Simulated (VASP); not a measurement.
# Cs3AlF6 (P1) in VASP: a series of runs

The runs below take Cs3AlF6 through single point, with PBE.

All numbers are computed with VASP 6.6.1; they aren't measurements. Logs are shortened: lines on timing, memory, paths and dates and some standing lists are left out, and cuts for length are marked.

## (1) The structure

The typed cell holds 10 atoms: a = 6.681 Å, b = 6.681 Å, c = 6.681 Å, α = 60.00°, β = 60.00°, γ = 60.00°.

## (2) Single point, PBE

Contents of INCAR:

```
SYSTEM = Cs3AlF6
PREC = Accurate
ENCUT = 520
EDIFF = 1E-6
ISMEAR = -1
SIGMA = 0.1
LREAL = .FALSE.
LASPH = .TRUE.
NELM = 100
ALGO = Normal
ISIF = 2
LWAVE = .FALSE.
LCHARG = .TRUE.
GGA = PE
LELF = .TRUE.
LVHAR = .TRUE.
NBANDS = 47
```

Contents of KPOINTS:

```
Automatic mesh
0
G
  3 3 3
  0 0 0
```

Contents of POSCAR:

```
Cs3AlF6
1.0
    0.0000000000      4.7239940000      4.7239940000
    4.7239940000      0.0000000000      4.7239940000
    4.7239940000      4.7239940000      0.0000000000
Cs Al F
3 1 6
Direct
    0.2627221796      0.2589173483      0.2349763780
    0.7609856194      0.7354707690      0.7442819572
   -0.0061100840     -0.0001096530      0.0036016134
    0.4740139382      0.5105444672      0.5403734636
    0.3557703503      0.6488780468      0.2611216272
    0.2779480668      0.7229291570      0.6956217557
    0.6832117060      0.3181938842      0.7053425555
    0.7684399049      0.2791270480      0.2874771856
    0.3082438293      0.2742077996      0.6819701719
    0.6434091576      0.7569950343      0.3384591513
```

Potentials or basis: VASP PAW PBE potentials, release 64 (Cs_sv, Al, F).

Command:

```
> cat potpaw_PBE.64/Cs_sv/POTCAR potpaw_PBE.64/Al/POTCAR potpaw_PBE.64/F/POTCAR > POTCAR
> mpirun -np 1 vasp_std > vasp.out
```

OUTCAR:

```text
SYSTEM = Cs3AlF6
   PREC = Accurate
   ENCUT = 520
   EDIFF = 1E-6
   ISMEAR = -1
   LREAL = .FALSE.
   LASPH = .TRUE.
   NELM = 100
   ISIF = 2
   GGA = PE

 ion  position               nearest neighbor table
   1  0.263  0.259  0.235-
   2  0.761  0.735  0.744-
   3  0.994  1.000  0.004-
   4  0.474  0.511  0.540-   6 1.75   7 1.77   9 1.95  10 1.98   5 1.99   8 2.32
   5  0.356  0.649  0.261-   4 1.99
   6  0.278  0.723  0.696-   4 1.75
   7  0.683  0.318  0.705-   4 1.77
   8  0.768  0.279  0.287-   4 2.32
   9  0.308  0.274  0.682-   4 1.95
  10  0.643  0.757  0.338-   4 1.98

  LATTYP: Found a face centered cubic cell.
 ALAT       =     9.4479880000

  Lattice vectors:

 A1 = (   0.0000000000,   4.7239940000,   4.7239940000)
 A2 = (   4.7239940000,   0.0000000000,   4.7239940000)
 A3 = (   4.7239940000,   4.7239940000,   0.0000000000)

Analysis of symmetry for initial positions (statically):
=====================================================================
 Subroutine PRICEL returns:
 Original cell was already a primitive cell.

 Routine SETGRP: Setting up the symmetry group for a
 face centered cubic supercell.

 Subroutine GETGRP returns: Found  1 space group operations
 (whereof  1 operations were pure point group operations)
 out of a pool of 48 trial point group operations.

The static configuration has the point symmetry C_1 .

Analysis of symmetry for dynamics (positions and initial velocities):
=====================================================================
 Subroutine PRICEL returns:
 Original cell was already a primitive cell.

 Routine SETGRP: Setting up the symmetry group for a
 face centered cubic supercell.

 Subroutine GETGRP returns: Found  1 space group operations
 (whereof  1 operations were pure point group operations)
 out of a pool of 48 trial point group operations.

The dynamic configuration has the point symmetry C_1 .

 Subroutine INISYM returns: Found  1 space group operations
 (whereof  1 operations are pure point group operations),
 and found     1 'primitive' translations

[... 101 lines left out ...]
   EDIFFG = 0.1E-04   stopping-criterion for IOM
   NSW    =      0    number of steps for IOM
   IBRION =     -1    ionic relax: 0-MD 1-quasi-New 2-CG
   NFREE  =      0    steps in history (QN), initial steepest desc. (CG)
   ISIF   =      2    stress and relaxation
   ISYM   =      2    0-nonsym 1-usesym 2-fastsym
   POTIM  = 0.5000    time-step for ionic-motion
   TEBEG  =    0.0;   TEEND  =   0.0 temperature during run
   PSTRESS=    0.0 pullay stress
   NELECT =      72.0000    total number of electrons
   NUPDOWN=      -1.0000    fix difference up-down
   EMIN   =  10.00;   EMAX   =-10.00  energy-range for DOS
   EFERMI =   0.00;   METHOD = LEGACY
   ISMEAR =    -1;   SIGMA  =   0.10  broadening in eV -4-tet -1-fermi 0-gaus
   EFERMI_NEDOS =   21; number of points for ismear=-14 and -15
   IALGO  =     38    algorithm
   IMIX   =      4    mixing-type and parameters
     AMIX     =   0.40;   BMIX     =  1.00
     AMIX_MAG =   1.60;   BMIX_MAG =  1.00
  volume/ion in A,a.u.               =      21.08       142.28
  Fermi-wavevector in a.u.,A,eV,Ry     =   1.144282  2.162379 17.815208  1.309381
  Thomas-Fermi vector in A             =   2.280974
   LORBIT       =      0    0 simple, 1 ext, 2 COOP (PROOUT), +10 PAW based schemes
   GGA     = PE    functional components
   LHFCALC =     F    Hartree Fock is set to
   AEXX    =    0.0000 exact exchange contribution
   IVDW    =     0    specifies the selected vdW correction
   LEPSILON=     F    determine dielectric tensor
   LRPA    =     F    only Hartree local field effects (RPA)
 non-spin polarized calculation
  energy-cutoff  :      520.00
  volume of cell :      210.84
 maximum number of plane-waves:      5769
 NGX is ok and might be reduce to    50
   NGX = 25   NGY = 25   NGZ = 25

 number of electron      71.9999993 magnetization

 Free energy of the ion-electron system (eV)
  ---------------------------------------------------
  ext. energy  EPLUGINS =         0.00000000
  ---------------------------------------------------
  free energy    TOTEN  =       -47.31501925 eV

  energy without entropy =      -47.31501925  energy(sigma->0) =      -47.31501925

 E-fermi :   1.4966     XC(G=0):  -8.5655

 val. band max:       -0.8765982136   @ k =   0.0000   0.3333   0.3333
 cond. band min:       4.4926331525   @ k =   0.0000   0.0000   0.0000
 fundamental gap:      5.3692313661
 Fermi energy:         1.4965883828

 k-point     1 :       0.0000    0.0000    0.0000
  band No.  band energies     occupation
      1     -22.5007      2.00000
      2     -22.0262      2.00000
      3     -21.3795      2.00000
      4     -20.9004      2.00000
      5     -20.6782      2.00000
      6     -19.8307      2.00000
[... 689 lines left out ...]
     46       8.2132      0.00000
     47       8.4822      0.00000

------------------------ aborting loop because EDIFF is reached ----------------------------------------

  FORCE on cell =-STRESS in cart. coord.  units (eV):
  Direction    XX          YY          ZZ          XY          YZ          ZX
  --------------------------------------------------------------------------------------
  -------------------------------------------------------------------------------------
  Total        0.0702314     -1.8027945     -2.8271314     -1.1615426      0.1755435     -2.3199884
  in kB        0.5336836    -13.6993137    -21.4831802     -8.8264836      1.3339429    -17.6294345
  external PRESSURE =     -11.5496034 kB  Pullay stress =       0.0000000 kB

 VOLUME and BASIS-vectors are now :
 -----------------------------------------------------------------------------
  energy-cutoff  :      520.00
  volume of cell :      210.84
      direct lattice vectors                 reciprocal lattice vectors
     0.000000000  4.723994000  4.723994000    -0.105842641  0.105842641  0.105842641
     4.723994000  0.000000000  4.723994000     0.105842641 -0.105842641  0.105842641
     4.723994000  4.723994000  0.000000000     0.105842641  0.105842641 -0.105842641

 POSITION                                       TOTAL-FORCE (eV/Angst)
 -----------------------------------------------------------------------------------
      2.33315      2.35112      2.46422         0.132164      0.105389     -0.180444
      6.99034      7.11088      7.06925         0.217092     -0.068839     -0.014503
      4.74049      4.71214      9.41861         0.106126      0.170375     -0.129330
      4.96453      4.79196      4.65105        -2.925700     -1.465089      1.041267
      4.29883      2.91419      4.74595         0.999809      0.955301     -0.193210
      6.70123      4.59914      4.72814        -0.121538     -0.116401     -1.081339
      4.83518      6.55952      4.73063         0.380980     -0.242486     -0.217298
      2.67663      4.98815      4.94870         0.978661      0.147167      0.038380
      4.51698      4.67777      2.75150         0.830687      0.238081      1.581118
      5.17492      4.63834      6.61550        -0.598280      0.276502     -0.844640
 -----------------------------------------------------------------------------------
    total drift:                                0.001217      0.000593      0.000367

  FREE ENERGIE OF THE ION-ELECTRON SYSTEM (eV)
  ---------------------------------------------------
  free  energy   TOTEN  =       -47.3150192502 eV

  energy  without entropy=      -47.3150192500  energy(sigma->0) =      -47.31501925
```

It took 3.2 min on 1 thread of Intel Xeon Platinum 8488C (Sapphire Rapids), shared host; peak memory 0.4 GiB.

Results:

* Free energy: -47.3150 eV
* Pressure: -1.2 GPa
* Largest force: 3.434 eV/Å
* Band gap on the k mesh: 5.37 eV, indirect (least direct gap 5.38 eV)

Forces in eV/Å, atoms in the order of the input:
```
Cs   0.132  0.105 -0.180
Cs   0.217 -0.069 -0.015
Cs   0.106  0.170 -0.129
Al  -2.926 -1.465  1.041
F    1.000  0.955 -0.193
F   -0.122 -0.116 -1.081
F    0.381 -0.242 -0.217
F    0.979  0.147  0.038
F    0.831  0.238  1.581
F   -0.598  0.277 -0.845
```

Levels at points of the mesh, in eV from the valence-band top:
```tsv
k point	band 33	band 34	band 35	band 36	band 37	band 38	band 39	band 40
(0.00, 0.00, 0.00)	-0.66	-0.35	-0.15	-0.01	5.37	6.92	6.98	7.76
```

Caveat: spin-orbit coupling is left out, which moves the levels of the heavy elements; an odd mesh through Γ misses points on the zone boundary, where band edges often lie; forces of over 1 eV/Å show positions far from the minimum, so gaps and moduli don't describe the material at rest.

## (3) Single point, PBE

Contents of INCAR:

```
SYSTEM = Cs3AlF6
ALGO = Normal ; EDIFF = 1E-7
ENCUT = 520 ; GGA = PE
ISIF = 2 ; ISMEAR = -1
LASPH = .TRUE. ; LCHARG = .FALSE.
LREAL = .FALSE. ; LWAVE = .FALSE.
NBANDS = 47 ; NELM = 100
PREC = Accurate ; SIGMA = 0.1
```

Contents of KPOINTS:

```
k-points
0
G
  3 3 3
  0 0 0
```

Contents of POSCAR:

```
Cs3AlF6
1.0
    0.0000000000      4.7239940000      4.7239940000
    4.7239940000      0.0000000000      4.7239940000
    4.7239940000      4.7239940000      0.0000000000
Cs Al F
3 1 6
Direct
    0.2651818567      0.2582834568      0.2169104152
    0.7758799016      0.7243063814      0.7428047114
   -0.0195843814     -0.0011271183      0.0202560588
    0.4868844033      0.5019273945      0.4963564729
    0.3984204891      0.6120200407      0.2423828227
    0.2361701772      0.6886451380      0.7477870421
    0.6407670077      0.3193180389      0.7281051796
    0.8078862928      0.3053225724      0.3130810496
    0.3186263573      0.2980063057      0.6813751245
    0.5911532699      0.7538160506      0.3803968633
```

Potentials or basis: VASP PAW PBE potentials, release 64 (Cs_sv, Al, F).

Command:

```
> cat potpaw_PBE.64/Cs_sv/POTCAR potpaw_PBE.64/Al/POTCAR potpaw_PBE.64/F/POTCAR > POTCAR
> mpirun -np 1 vasp_std > vasp.out
```

Wall time 3.6 min (1 thread of Intel Xeon Platinum 8488C (Sapphire Rapids), shared host); peak memory 0.4 GiB.

It converged, with:

* Free energy: -47.4880 eV
* Pressure: 1.1 GPa
* Largest force: 2.503 eV/Å
* Band gap on the k mesh: 5.53 eV, indirect (least direct gap 5.58 eV)

Forces in eV/Å, atoms in the order of the input:
```
Cs   0.023  0.247  0.141
Cs   0.181 -0.142 -0.080
Cs  -0.060 -0.073  0.081
Al   0.465  2.322  0.808
F    0.434 -0.734 -0.165
F   -0.600 -0.685 -0.278
F    0.211  0.717  0.411
F    0.330 -0.906 -0.627
F   -0.456 -0.703 -0.866
F   -0.529 -0.043  0.575
```

Stress tensor (GPa, compression positive):
```
-0.51 -0.11  0.08
-0.11  1.65  0.93
 0.08  0.93  2.15
```

Levels at points of the mesh, in eV from the valence-band top:
```csv
k point,band 34,band 35,band 36,band 37,band 38,band 39
"(0.00, 0.00, 0.00)",-0.42,-0.18,-0.05,5.53,7.03,7.21
```

Caveat: spin-orbit coupling is left out, which moves the levels of the heavy elements; an odd mesh through Γ misses points on the zone boundary, where band edges often lie; forces of over 1 eV/Å show positions far from the minimum, so gaps and moduli don't describe the material at rest.

## (4) Single point, PBE

Contents of INCAR:

```
ALGO = Normal
EDIFF = 1E-6
ENCUT = 520
GGA = PE
ISIF = 2
ISMEAR = -1
LASPH = True
LCHARG = False
LREAL = False
LWAVE = False
NBANDS = 47
NELM = 100
PREC = Accurate
SIGMA = 0.1
```

Contents of KPOINTS:

```
k-points
0
Gamma
  3 3 3
```

Contents of POSCAR:

```
Cs3AlF6
1.0
    0.0000000000      4.7239940000      4.7239940000
    4.7239940000      0.0000000000      4.7239940000
    4.7239940000      4.7239940000      0.0000000000
Cs Al F
3 1 6
Direct
    0.2605094333      0.2687251508      0.1911162461
    0.7873591711      0.7106742727      0.7495593771
   -0.0424324205      0.0074380916      0.0533735860
    0.4997833401      0.4745424105      0.5234385353
    0.3777996966      0.6037553181      0.2627987038
    0.2018578982      0.6367164099      0.7696941402
    0.6257296262      0.3259925817      0.7615890283
    0.7694115403      0.3476106236      0.3519226527
    0.2829076413      0.2976513095      0.6675486887
    0.5696945212      0.7478956366      0.4250129234
```

Command:

```
> cat potpaw_PBE.64/Cs_sv/POTCAR potpaw_PBE.64/Al/POTCAR potpaw_PBE.64/F/POTCAR > POTCAR
> mpirun -np 1 vasp_std > vasp.out
```

It took 3 min on 1 thread of Intel Xeon Platinum 8488C (Sapphire Rapids), shared host; peak memory 0.4 GiB.

Results (log left out):

* Free energy: -46.9382 eV
* Pressure: 3.4 GPa
* Largest force: 4.606 eV/Å
* Band gap on the k mesh: 5.53 eV, indirect (least direct gap 5.61 eV)

Forces on the atoms (eV/Å):
```
Cs   0.466  0.851 -0.460
Cs   0.305 -0.521 -0.465
Cs  -0.457  0.068  0.037
Al   3.747 -2.281 -1.407
F    0.531 -0.085  0.413
F    0.103 -0.245  0.794
F   -0.140  1.087 -0.174
F   -3.673  0.540  0.660
F   -0.712  0.859  0.078
F   -0.171 -0.273  0.524
```

Stress tensor (GPa, compression positive):
```
 4.31 -1.45 -1.63
-1.45  3.42 -0.59
-1.63 -0.59  2.55
```

Levels at points of the mesh, in eV from the valence-band top:
| k point | band 32 | band 33 | band 34 | band 35 | band 36 | band 37 | band 38 | band 39 | band 40 | band 41 |
| --- | --- | --- | --- | --- | --- | --- | --- | --- | --- | --- |
| (0.00, 0.00, 0.00) | -0.76 | -0.53 | -0.41 | -0.33 | -0.08 | 5.53 | 7.00 | 7.25 | 7.60 | 7.95 |

Caveat: spin-orbit coupling is left out, which moves the levels of the heavy elements; an odd mesh through Γ misses points on the zone boundary, where band edges often lie; forces of over 1 eV/Å show positions far from the minimum, so gaps and moduli don't describe the material at rest.
